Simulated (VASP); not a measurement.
Write the native input for VASP 6.6.1 that does the following.

```
Task                   : single point
Functional             : PBE
Potentials or basis    : VASP PAW PBE potentials, release 64 (Pd, Ag)
Cutoff                 : 520 eV
k mesh                 : 8 × 8 × 8
Occupations            : gaussian, width 0.1 eV
Spin                   : no spin polarisation
Dipole correction      : no
Further INCAR settings : ALGO = Fast; EDIFF = 1e-06; NBANDS = 23
```

The structure of Ag2Pd lies in POSCAR:

```
Ag2Pd
1.0
   -1.7395141301      1.7395141301      4.0365431823
    1.7395141301     -1.7395141301      4.0365431823
    1.7395141301      1.7395141301     -4.0365431823
Pd Ag
1 2
Direct
    0.0000000000      0.0000000000      0.0000000000
    0.7064758512      0.7064758512      0.0000000000
    0.2935241488      0.2935241488      0.0000000000
```

The cell comes from a database or a generator and needn't be the stable form of this composition.

The cell isn't the ideal one: Zr replaced by Pd, lengths x 0.954, strained and moved within the space group.

These files were run (other wordings do the same):

INCAR

```
  PREC = Accurate
  ENCUT = 520
  EDIFF = 1E-6
  ISMEAR = 0
  SIGMA = 0.1
  LREAL = False
  LASPH = True
  NELM = 100
  ALGO = Fast
  ISIF = 2
  LWAVE = False
  LCHARG = False
  GGA = PE
  NBANDS = 23
```

KPOINTS

```
Automatic mesh
0
Gamma
  8 8 8
```

Potentials or basis: VASP PAW PBE potentials, release 64 (Pd, Ag).

The run is started by

```bash
$ cat potpaw_PBE.64/Pd/POTCAR potpaw_PBE.64/Ag/POTCAR > POTCAR
$ mpirun -np 1 vasp_std > vasp.out
```

Results of the run:

The pressure is 25.1 GPa. The largest force is 5.091 eV/Å and the band gap on the k mesh is none (metal or under the smearing width).

Caveat: so large a pressure means that the cell lies far from this level's equilibrium, or that cutoff or potentials fall short; forces of over 1 eV/Å show positions far from the minimum, so gaps and moduli don't describe the material at rest.

Wall time 34 s on 1 thread of Intel(R) Xeon(R) 6975P-C (Granite Rapids), with other jobs on the host, peak memory 0.24 GiB.
